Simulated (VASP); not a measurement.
Set up this calculation in VASP 6.6.1, as the native input.

| Quantity | Value |
| --- | --- |
| Task | single point |
| Functional | LDA |
| Potentials or basis | VASP PAW LDA potentials, release 64 (Zn, Cd, O) |
| Cutoff | 520 eV |
| k mesh | 5 × 5 × 3 |
| Occupations | methfessel-paxton, width 0.1 eV |
| Spin | no spin polarisation |
| Dipole correction | no |
| Further INCAR settings | ALGO = Normal; EDIFF = 1e-06; NBANDS = 26 |

The structure of ZnCdO2 lies in POSCAR:

```
ZnCdO2
1.0
    3.4464310000      0.0000000000      0.0000000000
   -1.7232160000      2.9846970000      0.0000000000
    0.0000000000      0.0000000000      5.7052660000
Zn Cd O
1 1 2
Direct
    0.0000000000      0.0000000000      0.9969370000
    0.6666666667      0.3333333333      0.4904410000
    0.6666666667      0.3333333333      0.0979910000
    0.0000000000      0.0000000000      0.6506320000
```

The cell comes from a database or a generator and needn't be the stable form of this composition.

One way to write it, as run:

INCAR

```
PREC = Accurate
ENCUT = 520
EDIFF = 1E-6
ISMEAR = 1
SIGMA = 0.1
LREAL = False
LASPH = True
NELM = 80
ALGO = Normal
ISIF = 2
LWAVE = False
LCHARG = False
GGA = CA
NBANDS = 26
```

KPOINTS

```
Automatic mesh
0
Gamma
  5 5 3
```

Potentials or basis: VASP PAW LDA potentials, release 64 (Zn, Cd, O).

Launch:

```bash
$ cat potpaw_LDA.64/Zn/POTCAR potpaw_LDA.64/Cd/POTCAR potpaw_LDA.64/O/POTCAR > POTCAR
$ mpirun -np 1 vasp_std > vasp.out
```

Results of the run:

| Item | Value |
| --- | --- |
| Pressure | -9.6 GPa |
| Largest force | 0.167 eV/Å |
| Band gap on the k mesh | none (metal or under the smearing width) |

Caveat: the k mesh is coarse (spacing up to 0.42 Å⁻¹), so the values aren't converged.

It used 9.6 s of CPU time on 1 thread of Intel(R) Xeon(R) Platinum 8559C (Emerald Rapids) (shared host), which was overloaded at the time.
